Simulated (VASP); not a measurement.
Wanted: the native input for a VASP 6.6.1 run.

```
Task                   : relaxation of cell and atoms
Functional             : PBEsol
Potentials or basis    : VASP PAW PBE potentials, release 64 (Sn_d, Pd)
Cutoff                 : 600 eV
k mesh                 : 8 × 8 × 6
Occupations            : methfessel-paxton, width 0.1 eV
Spin                   : no spin polarisation
Further INCAR settings : ALGO = Normal; EDIFF = 1e-07; IBRION = 2; EDIFFG = -0.005; NSW = 90; ISIF = 3
```

The structure of Sn4Pd lies in POSCAR:

```
Sn4Pd                                   
1.0
    3.2113712970     -5.7404971306      0.0000000000
    3.2113712970      5.7404971306      0.0000000000
    0.0000000000      0.0000000000      6.3823494826
  Sn              Pd            
     8     2
Direct
     0.9577112048678446    0.7050068843177703    0.8301275353901859
     0.0422887951321554    0.2949931156822297    0.8301275353901859
     0.7050068843177703    0.9577112048678446    0.1698724646098141
     0.2949931156822297    0.0422887951321554    0.1698724646098141
     0.5422887951321554    0.7949931156822297    0.6698724646098141
     0.4577112048678446    0.2050068843177703    0.6698724646098141
     0.7949931156822297    0.5422887951321554    0.3301275353901859
     0.2050068843177703    0.4577112048678446    0.3301275353901859
     0.5000000000000000    0.5000000000000000    1.0000000000000000
     1.0000000000000000    0.0000000000000000    0.5000000000000000
```

One way to write it, as run:

INCAR

```
PREC = Accurate
ENCUT = 600
EDIFF = 1E-7
ISMEAR = 1
SIGMA = 0.1
LREAL = F
LASPH = T
NELM = 80
ALGO = Normal
ISIF = 3
LWAVE = F
LCHARG = F
GGA = PS
IBRION = 2
NSW = 90
EDIFFG = -0.005
KPAR = 4
```

KPOINTS

```
regular mesh
0
Gamma
  8 8 6
```

Potentials or basis: VASP PAW PBE potentials, release 64 (Sn_d, Pd).

Launch:

```sh
$ cat potpaw_PBE.64/Sn_d/POTCAR potpaw_PBE.64/Pd/POTCAR > POTCAR
$ mpirun -np 4 vasp_std > vasp.out
```

It gave:

```
Energy gained by relaxing    : 0.0 meV/atom
Ionic steps                  : 3
Pressure after relaxing      : 0.0 GPa
Largest force after relaxing : 0.004 eV/Å
Band gap on the k mesh       : none (metal or under the smearing width)
```

Caveat: the PAW data sets were made with another functional, which shifts forces and pressure a little.

Run time: 13 min on 4 MPI ranks on Intel(R) Xeon(R) 6975P-C (Granite Rapids), on a shared host, peak memory 1.4 GiB a rank.
